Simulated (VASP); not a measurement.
# Sr3Hg (Pm-3m) in VASP: further runs

Sr3Hg is run at these levels: r2SCAN; tasks: single point.

All numbers are computed with VASP 6.6.1; they aren't measurements. Logs are shortened: lines on timing, memory, paths and dates and some standing lists are left out, and cuts for length are marked.

## 1. The cell of the first run

It takes space group Pm-3m (No. 221, cubic). The conventional cell has a = 5.362 Å, b = 5.362 Å, c = 5.362 Å, α = 90.00°, β = 90.00°, γ = 90.00°. Sr (site symmetry 4/mmm) has 8 Sr at 3.79 Å and 4 Hg at 3.79 Å within 5.0 Å. Within 5.0 Å of Hg (site symmetry m-3m) lie 12 Sr at 3.79 Å.

## 2. Single point, r2SCAN

Contents of POSCAR:

```
Sr3Hg
1.0
    5.3618821989      0.0000000000      0.0000000000
    0.0000000000      5.3618821989      0.0000000000
    0.0000000000      0.0000000000      5.3618821989
Sr Hg
3 1
Direct
    0.5000000000      0.5000000000      0.0000000000
    0.5000000000      0.0000000000      0.5000000000
    0.0000000000      0.5000000000      0.5000000000
    0.0000000000      0.0000000000      0.0000000000
```

Contents of INCAR.step1:

```
ALGO = Normal
EDIFF = 1E-4
ENCUT = 520
GGA = PE
ISMEAR = -1
LASPH = True
LCHARG = False
LREAL = False
LWAVE = True
NBANDS = 29
NELM = 80
PREC = Accurate
SIGMA = 0.1
```

Contents of INCAR.step2:

```
ALGO = Normal
EDIFF = 1E-6
ENCUT = 520
ISIF = 2
ISMEAR = -1
ISTART = 1
LASPH = True
LCHARG = False
LMIXTAU = True
LREAL = False
LWAVE = False
METAGGA = R2SCAN
NBANDS = 29
NELM = 80
PREC = Accurate
SIGMA = 0.1
```

Contents of KPOINTS:

```
k-points
0
Gamma
  4 4 4
```

Potentials or basis: VASP PAW PBE potentials, release 64 (Sr_sv, Hg).

Command:

```console
$ cat potpaw_PBE.64/Sr_sv/POTCAR potpaw_PBE.64/Hg/POTCAR > POTCAR
$ cp INCAR.step1 INCAR
$ mpirun -np 1 vasp_std > vasp.out
$ cp INCAR.step2 INCAR
$ mpirun -np 1 vasp_std > vasp.out
```

OUTCAR:

```text
EDIFF = 1E-6
   ENCUT = 520
   ISIF = 2
   ISMEAR = -1
   ISTART = 1
   LASPH = True
   LREAL = False
   METAGGA = R2SCAN
   NELM = 80
   PREC = Accurate

 ion  position               nearest neighbor table
   1  0.500  0.500  0.000-   2 3.79   3 3.79   4 3.79   2 3.79   3 3.79   2 3.79   4 3.79   2 3.79
                             3 3.79   4 3.79   3 3.79   4 3.79
   2  0.500  0.000  0.500-   1 3.79   3 3.79   4 3.79   1 3.79   4 3.79   1 3.79   3 3.79   1 3.79
                             3 3.79   4 3.79   4 3.79   3 3.79
   3  0.000  0.500  0.500-   1 3.79   2 3.79   4 3.79   1 3.79   4 3.79   2 3.79   4 3.79   4 3.79
                             1 3.79   2 3.79   1 3.79   2 3.79
   4  0.000  0.000  0.000-   1 3.79   2 3.79   3 3.79   2 3.79   3 3.79   1 3.79   3 3.79   3 3.79
                             1 3.79   2 3.79   2 3.79   1 3.79

  LATTYP: Found a simple cubic cell.
 ALAT       =     5.3618821989

  Lattice vectors:

 A1 = (   5.3618821989,   0.0000000000,   0.0000000000)
 A2 = (   0.0000000000,   5.3618821989,   0.0000000000)
 A3 = (   0.0000000000,   0.0000000000,   5.3618821989)

Analysis of symmetry for initial positions (statically):
=====================================================================
 Subroutine PRICEL returns:
 Original cell was already a primitive cell.

 Routine SETGRP: Setting up the symmetry group for a
 simple cubic supercell.

 Subroutine GETGRP returns: Found 48 space group operations
 (whereof 48 operations were pure point group operations)
 out of a pool of 48 trial point group operations.

The static configuration has the point symmetry O_h .

Analysis of symmetry for dynamics (positions and initial velocities):
=====================================================================
 Subroutine PRICEL returns:
 Original cell was already a primitive cell.

 Routine SETGRP: Setting up the symmetry group for a
 simple cubic supercell.

 Subroutine GETGRP returns: Found 48 space group operations
 (whereof 48 operations were pure point group operations)
 out of a pool of 48 trial point group operations.

The dynamic configuration has the point symmetry O_h .

 Subroutine INISYM returns: Found 48 space group operations
 (whereof 48 operations are pure point group operations),
 and found     1 'primitive' translations

----------------------------------------------------------------------------------------

                                     Primitive cell

  volume of cell :     154.1529

  direct lattice vectors                    reciprocal lattice vectors
     5.361882199  0.000000000  0.000000000     0.186501673  0.000000000  0.000000000
     0.000000000  5.361882199  0.000000000     0.000000000  0.186501673  0.000000000
     0.000000000  0.000000000  5.361882199     0.000000000  0.000000000  0.186501673

  length of vectors
     5.361882199  5.361882199  5.361882199     0.186501673  0.186501673  0.186501673

  position of ions in fractional coordinates (direct lattice)
     0.500000000  0.500000000  0.000000000
     0.500000000  0.000000000  0.500000000
     0.000000000  0.500000000  0.500000000
     0.000000000  0.000000000  0.000000000

  ion indices of the primitive-cell ions
   primitive index   ion index
                 1           1
                 2           2
                 3           3
                 4           4

----------------------------------------------------------------------------------------

 KPOINTS: k-points

Automatic generation of k-mesh.
 Grid dimensions read from file:
 generate k-points for:    4    4    4

 Generating k-lattice:

  Cartesian coordinates                     Fractional coordinates (reciprocal lattice)
     0.046625418  0.000000000  0.000000000     0.250000000  0.000000000  0.000000000
     0.000000000  0.046625418  0.000000000     0.000000000  0.250000000  0.000000000
     0.000000000  0.000000000  0.046625418     0.000000000  0.000000000  0.250000000

  Length of vectors
     0.046625418  0.046625418  0.046625418

  Shift w.r.t. Gamma in fractional coordinates (k-lattice)
     0.000000000  0.000000000  0.000000000

 Subroutine IBZKPT returns following result:
 ===========================================

 Found     10 irreducible k-points:

 Following reciprocal coordinates:
            Coordinates               Weight
  0.000000  0.000000  0.000000      1.000000
  0.250000  0.000000  0.000000      6.000000
  0.500000  0.000000  0.000000      3.000000
  0.250000  0.250000  0.000000     12.000000
  0.500000  0.250000  0.000000     12.000000
  0.500000  0.500000  0.000000      3.000000
  0.250000  0.250000  0.250000      8.000000
  0.500000  0.250000  0.250000     12.000000
  0.500000  0.500000  0.250000      6.000000
  0.500000  0.500000  0.500000      1.000000
   k-points           NKPTS =     10   k-points in BZ     NKDIM =     10   number of bands    NBANDS=     29
   number of dos      NEDOS =    301   number of ions     NIONS =      4
[... 34 lines left out ...]
   IMIX   =      4    mixing-type and parameters
     AMIX     =   0.40;   BMIX     =  1.00
     AMIX_MAG =   1.60;   BMIX_MAG =  1.00
  volume/ion in A,a.u.               =      38.54       260.07
  Fermi-wavevector in a.u.,A,eV,Ry     =   1.061306  2.005578 15.325203  1.126371
  Thomas-Fermi vector in A             =   2.196718
   LORBIT       =      0    0 simple, 1 ext, 2 COOP (PROOUT), +10 PAW based schemes
   METAGGA = R2SCAN    functional components
   LHFCALC =     F    Hartree Fock is set to
   AEXX    =    0.0000 exact exchange contribution
   IVDW    =     0    specifies the selected vdW correction
   LEPSILON=     F    determine dielectric tensor
   LRPA    =     F    only Hartree local field effects (RPA)
 non-spin polarized calculation
  energy-cutoff  :      520.00
  volume of cell :      154.15
 maximum number of plane-waves:      4224
 NGX is ok and might be reduce to    40
   NGX = 19   NGY = 19   NGZ = 19

 number of electron      42.0000002 magnetization

 Free energy of the ion-electron system (eV)
  ---------------------------------------------------
  ext. energy  EPLUGINS =         0.00000000
  ---------------------------------------------------
  free energy    TOTEN  =       -95.22668980 eV

  energy without entropy =      -95.09060073  energy(sigma->0) =      -95.15864527

 E-fermi :   2.4213     XC(G=0):  -9.0222

 val. band max:        2.3918902625   @ k =   0.5000   0.2500   0.2500
 cond. band min:       2.4300229964   @ k =   0.5000   0.2500   0.2500
 fundamental gap:      0.0381327339
 Fermi energy:         2.4213397921

 k-point     1 :       0.0000    0.0000    0.0000
  band No.  band energies     occupation
      1     -35.2834      2.00000
      2     -35.2153      2.00000
      3     -35.2153      2.00000
      4     -16.8642      2.00000
      5     -16.8642      2.00000
      6     -16.8642      2.00000
[... 21 lines left out ...]
     28       5.7033      0.00000
     29       6.8149      0.00000

 k-point     2 :       0.2500    0.0000    0.0000
  band No.  band energies     occupation
      1     -35.2747      2.00000
      2     -35.2240      2.00000
      3     -35.2152      2.00000
      4     -16.8321      2.00000
      5     -16.8321      2.00000
      6     -16.8137      2.00000
[... 21 lines left out ...]
     28       5.6009      0.00000
     29       6.3386      0.00000

 k-point     3 :       0.5000    0.0000    0.0000
  band No.  band energies     occupation
      1     -35.2606      2.00000
      2     -35.2380      2.00000
      3     -35.2151      2.00000
      4     -16.7884      2.00000
      5     -16.7884      2.00000
      6     -16.6938      2.00000
[... 21 lines left out ...]
     28       5.2642      0.00000
     29       5.8951      0.00000

 k-point     4 :       0.2500    0.2500    0.0000
  band No.  band energies     occupation
      1     -35.2670      2.00000
      2     -35.2266      2.00000
      3     -35.2202      2.00000
      4     -16.8564      2.00000
      5     -16.7977      2.00000
      6     -16.7365      2.00000
[... 149 lines left out ...]
     28       6.0162      0.00000
     29       6.1349      0.00000

 k-point     9 :       0.5000    0.5000    0.2500
  band No.  band energies     occupation
      1     -35.2377      2.00000
      2     -35.2376      2.00000
      3     -35.2376      2.00000
      4     -16.9578      2.00000
      5     -16.8260      2.00000
      6     -16.7716      2.00000
[... 21 lines left out ...]
     28       5.6891      0.00000
     29       6.0727      0.00000

 k-point    10 :       0.5000    0.5000    0.5000
  band No.  band energies     occupation
      1     -35.2375      2.00000
      2     -35.2375      2.00000
      3     -35.2375      2.00000
      4     -17.0258      2.00000
      5     -16.8239      2.00000
      6     -16.8239      2.00000
[... 21 lines left out ...]
     28       5.3585      0.00000
     29       6.2931      0.00000

------------------------ aborting loop because EDIFF is reached ----------------------------------------

  FORCE on cell =-STRESS in cart. coord.  units (eV):
  Direction    XX          YY          ZZ          XY          YZ          ZX
  --------------------------------------------------------------------------------------
  -------------------------------------------------------------------------------------
  Total        0.7742770      0.7742770      0.7742770      0.0000000     -0.0000000      0.0000000
  in kB        8.0473916      8.0473916      8.0473916      0.0000000     -0.0000000      0.0000000
  external PRESSURE =       8.0473916 kB  Pullay stress =       0.0000000 kB

 VOLUME and BASIS-vectors are now :
 -----------------------------------------------------------------------------
  energy-cutoff  :      520.00
  volume of cell :      154.15
      direct lattice vectors                 reciprocal lattice vectors
     5.361882199  0.000000000  0.000000000     0.186501673  0.000000000  0.000000000
     0.000000000  5.361882199  0.000000000     0.000000000  0.186501673  0.000000000
     0.000000000  0.000000000  5.361882199     0.000000000  0.000000000  0.186501673

 POSITION                                       TOTAL-FORCE (eV/Angst)
 -----------------------------------------------------------------------------------
      2.68094      2.68094      0.00000         0.000000      0.000000      0.000000
      2.68094      0.00000      2.68094         0.000000      0.000000      0.000000
      0.00000      2.68094      2.68094         0.000000      0.000000      0.000000
      0.00000      0.00000      0.00000         0.000000      0.000000      0.000000
 -----------------------------------------------------------------------------------
    total drift:                                0.000000     -0.000000     -0.000000

  FREE ENERGIE OF THE ION-ELECTRON SYSTEM (eV)
  ---------------------------------------------------
  free  energy   TOTEN  =       -95.2266898009 eV

  energy  without entropy=      -95.0906007328  energy(sigma->0) =      -95.15864527
```

Wall time 3.9 min (1 thread of Intel Xeon Platinum 8375C at 2.90GHz (Ice Lake), shared host); peak memory 0.28 GiB.

Results:

- Free energy: -95.2267 eV
- Pressure: 0.8 GPa
- Band gap on the k mesh: zero (bands 21 and 22 overlap by 0.68 eV)

Caveat: the PAW data sets were made with another functional, which shifts forces and pressure a little; spin-orbit coupling is left out, which moves the levels of the heavy elements.

## 3. Single point, r2SCAN

This run uses another cell than the first one, of 39.66 Å³/atom.

Contents of POSCAR:

```
Sr3Hg
1.0
    5.4131951943      0.0000000000      0.0000000000
    0.0000000000      5.4131951943      0.0000000000
    0.0000000000      0.0000000000      5.4131951943
Sr Hg
3 1
Direct
    0.5000000000      0.5000000000      0.0000000000
    0.5000000000      0.0000000000      0.5000000000
    0.0000000000      0.5000000000      0.5000000000
    0.0000000000      0.0000000000      0.0000000000
```

Contents of INCAR.step1:

```
PREC     = Accurate       # precision mode
ENCUT    = 520            # plane-wave cutoff, eV
ISMEAR   = -1             # smearing method
SIGMA    = 0.1            # smearing width, eV
LREAL    = False          # projectors in reciprocal space
LASPH    = True           # aspherical terms in the spheres
NELM     = 60             # most SCF steps
NBANDS   = 29             # bands
GGA      = PE             # functional
ALGO     = Normal         # electronic algorithm
EDIFF    = 1E-4           # SCF threshold, eV
LWAVE    = True           # write WAVECAR
LCHARG   = False          # write CHGCAR
```

Contents of INCAR.step2:

```
PREC     = Accurate       # precision mode
ENCUT    = 520            # plane-wave cutoff, eV
EDIFF    = 1E-7           # SCF threshold, eV
ISMEAR   = -1             # smearing method
SIGMA    = 0.1            # smearing width, eV
LREAL    = False          # projectors in reciprocal space
LASPH    = True           # aspherical terms in the spheres
NELM     = 60             # most SCF steps
ALGO     = Normal         # electronic algorithm
ISIF     = 2              # what is computed and relaxed
LWAVE    = False          # write WAVECAR
LCHARG   = True           # write CHGCAR
METAGGA  = R2SCAN         # meta-GGA
LMIXTAU  = True         
LELF     = True           # ELF
LVHAR    = True         
NBANDS   = 29             # bands
ISTART   = 1
```

Contents of KPOINTS:

```
regular mesh
0
Gamma
  4 4 4
```

Potentials or basis: VASP PAW PBE potentials, release 64 (Sr_sv, Hg).

Command:

```console
$ cat potpaw_PBE.64/Sr_sv/POTCAR potpaw_PBE.64/Hg/POTCAR > POTCAR
$ cp INCAR.step1 INCAR
$ mpirun -np 1 vasp_std > vasp.out
$ cp INCAR.step2 INCAR
$ mpirun -np 1 vasp_std > vasp.out
```

Run time: 3.5 min. Hardware: 1 thread of Intel Xeon Platinum 8375C at 2.90GHz (Ice Lake), shared host; peak memory 0.28 GiB.

The run converged. Its results:

```yaml
Free_energy: -95.2423 eV
Pressure: 0.3 GPa
Band_gap_on_the_k_mesh: zero (bands 21 and 22 overlap by 0.71 eV)
```

Levels at points of the mesh, in eV from the Fermi level:
```tsv
k point	band 17	band 18	band 19	band 20	band 21	band 22	band 23	band 24	band 25	band 26
(0.00, 0.00, 0.00)	-7.07	-5.77	-1.97	0.50	0.50	1.08	1.08	1.08	1.18	1.18
(0.50, 0.00, 0.00)	-7.03	-5.00	-2.65	-0.43	0.31	0.31	1.36	1.60	1.97	2.04
(0.50, 0.50, 0.00)	-6.99	-4.64	-1.53	-1.53	-0.68	0.20	1.32	1.49	1.49	2.44
(0.50, 0.50, 0.50)	-7.00	-4.70	-0.27	-0.27	-0.27	-0.15	-0.15	-0.15	0.76	2.90
```

Caveat: the PAW data sets were made with another functional, which shifts forces and pressure a little; spin-orbit coupling is left out, which moves the levels of the heavy elements.

## 4. Single point, r2SCAN

This run uses another cell than the first one, of 40.77 Å³/atom.

Contents of POSCAR:

```
Sr3Hg
1.0
    5.4635533902      0.0000000000      0.0000000000
    0.0000000000      5.4635533902      0.0000000000
    0.0000000000      0.0000000000      5.4635533902
Sr Hg
3 1
Direct
    0.5000000000      0.5000000000      0.0000000000
    0.5000000000      0.0000000000      0.5000000000
    0.0000000000      0.5000000000      0.5000000000
    0.0000000000      0.0000000000      0.0000000000
```

Changes to INCAR.step1 since step 3:

```diff
@@ -6,3 +6,3 @@
 LASPH    = True           # aspherical terms in the spheres
-NELM     = 60             # most SCF steps
+NELM     = 100            # most SCF steps
 NBANDS   = 29             # bands
```

Changes to INCAR.step2 since step 3:

```diff
@@ -7,3 +7,3 @@
 LASPH    = True           # aspherical terms in the spheres
-NELM     = 60             # most SCF steps
+NELM     = 100            # most SCF steps
 ALGO     = Normal         # electronic algorithm
@@ -11,7 +11,5 @@
 LWAVE    = False          # write WAVECAR
-LCHARG   = True           # write CHGCAR
+LCHARG   = False          # write CHGCAR
 METAGGA  = R2SCAN         # meta-GGA
 LMIXTAU  = True         
-LELF     = True           # ELF
-LVHAR    = True         
 NBANDS   = 29             # bands
```

Contents of KPOINTS:

```
Automatic mesh
0
Gamma
  4 4 4
```

Command:

```console
$ cat potpaw_PBE.64/Sr_sv/POTCAR potpaw_PBE.64/Hg/POTCAR > POTCAR
$ cp INCAR.step1 INCAR
$ mpirun -np 1 vasp_std > vasp.out
$ cp INCAR.step2 INCAR
$ mpirun -np 1 vasp_std > vasp.out
```

It took 4.7 min on 1 thread of Intel Xeon Platinum 8375C at 2.90GHz (Ice Lake), shared host; peak memory 0.3 GiB.

It converged, with:

| Property | Result |
| --- | --- |
| Free energy | -95.2442 eV |
| Pressure | -0.2 GPa |
| Band gap on the k mesh | zero (bands 21 and 22 overlap by 0.73 eV) |

Levels at points of the mesh, in eV from the Fermi level:
| k point | band 18 | band 19 | band 20 | band 21 | band 22 | band 23 | band 24 | band 25 |
| --- | --- | --- | --- | --- | --- | --- | --- | --- |
| (0.00, 0.00, 0.00) | -5.70 | -1.94 | 0.49 | 0.49 | 1.08 | 1.08 | 1.08 | 1.13 |
| (0.50, 0.00, 0.00) | -4.96 | -2.65 | -0.40 | 0.31 | 0.31 | 1.36 | 1.56 | 1.84 |
| (0.50, 0.50, 0.00) | -4.61 | -1.53 | -1.53 | -0.74 | 0.23 | 1.28 | 1.48 | 1.48 |
| (0.50, 0.50, 0.50) | -4.65 | -0.30 | -0.30 | -0.30 | -0.17 | -0.17 | -0.17 | 0.67 |

Caveat: the PAW data sets were made with another functional, which shifts forces and pressure a little; spin-orbit coupling is left out, which moves the levels of the heavy elements.

## 5. Single point, r2SCAN

This run uses another cell than the first one, of 41.89 Å³/atom.

Contents of POSCAR:

```
Sr3Hg
1.0
    5.5130000000      0.0000000000      0.0000000000
    0.0000000000      5.5130000000      0.0000000000
    0.0000000000      0.0000000000      5.5130000000
Sr Hg
3 1
Direct
    0.5000000000      0.5000000000      0.0000000000
    0.5000000000      0.0000000000      0.5000000000
    0.0000000000      0.5000000000      0.5000000000
    0.0000000000      0.0000000000      0.0000000000
```

Contents of INCAR.step1:

```
ALGO = Normal ; EDIFF = 1E-4
ENCUT = 520 ; GGA = PE
ISMEAR = -1 ; LASPH = True
LCHARG = False ; LREAL = False
LWAVE = True ; NBANDS = 29
NELM = 60 ; PREC = Accurate
SIGMA = 0.1
```

Contents of INCAR.step2:

```
ALGO = Normal ; EDIFF = 1E-6
ENCUT = 520 ; ISIF = 2
ISMEAR = -1 ; ISTART = 1
LASPH = True ; LCHARG = True
LELF = True ; LMIXTAU = True
LREAL = False ; LVHAR = True
LWAVE = False ; METAGGA = R2SCAN
NBANDS = 29 ; NELM = 60
PREC = Accurate ; SIGMA = 0.1
```

Contents of KPOINTS:

```
k-points
0
Gamma
  4 4 4
```

Command:

```console
$ cat potpaw_PBE.64/Sr_sv/POTCAR potpaw_PBE.64/Hg/POTCAR > POTCAR
$ cp INCAR.step1 INCAR
$ mpirun -np 1 vasp_std > vasp.out
$ cp INCAR.step2 INCAR
$ mpirun -np 1 vasp_std > vasp.out
```

It took 4.8 min on 1 thread of Intel Xeon Platinum 8375C at 2.90GHz (Ice Lake), shared host; peak memory 0.3 GiB.

The run converged. Its results:

```yaml
Free_energy: -95.2340 eV
Pressure: -0.6 GPa
Band_gap_on_the_k_mesh: zero (bands 21 and 22 overlap by 0.74 eV)
```

Levels at points of the mesh, in eV from the Fermi level:
```csv
k point,band 19,band 20,band 21,band 22,band 23,band 24
"(0.00, 0.00, 0.00)",-1.93,0.48,0.48,1.07,1.07,1.07
"(0.50, 0.00, 0.00)",-2.64,-0.37,0.31,0.31,1.36,1.53
"(0.50, 0.50, 0.00)",-1.53,-1.53,-0.80,0.26,1.25,1.47
"(0.50, 0.50, 0.50)",-0.32,-0.32,-0.32,-0.20,-0.20,-0.20
```

Caveat: the PAW data sets were made with another functional, which shifts forces and pressure a little; spin-orbit coupling is left out, which moves the levels of the heavy elements.

## 6. Summary

| cell | gap on the mesh (eV) | pressure (GPa) |
| --- | --- | --- |
| a = 5.362 Å, 4 atoms | none | 0.8 |
| a = 5.413 Å, 4 atoms | none | 0.3 |
| a = 5.464 Å, 4 atoms | none | -0.2 |
| a = 5.513 Å, 4 atoms | none | -0.6 |

Alike in all rows: task single point; level r2SCAN; potentials or basis VASP PAW PBE potentials, release 64 (Sr_sv, Hg); no spin polarisation; k mesh 4 × 4 × 4; cutoff (eV) 520; smearing fermi-dirac 0.1 eV.

Caveats: the PAW data sets were made with another functional, which shifts forces and pressure a little; spin-orbit coupling is left out, which moves the levels of the heavy elements.

Absolute energies hang on the potentials; compare differences alone.
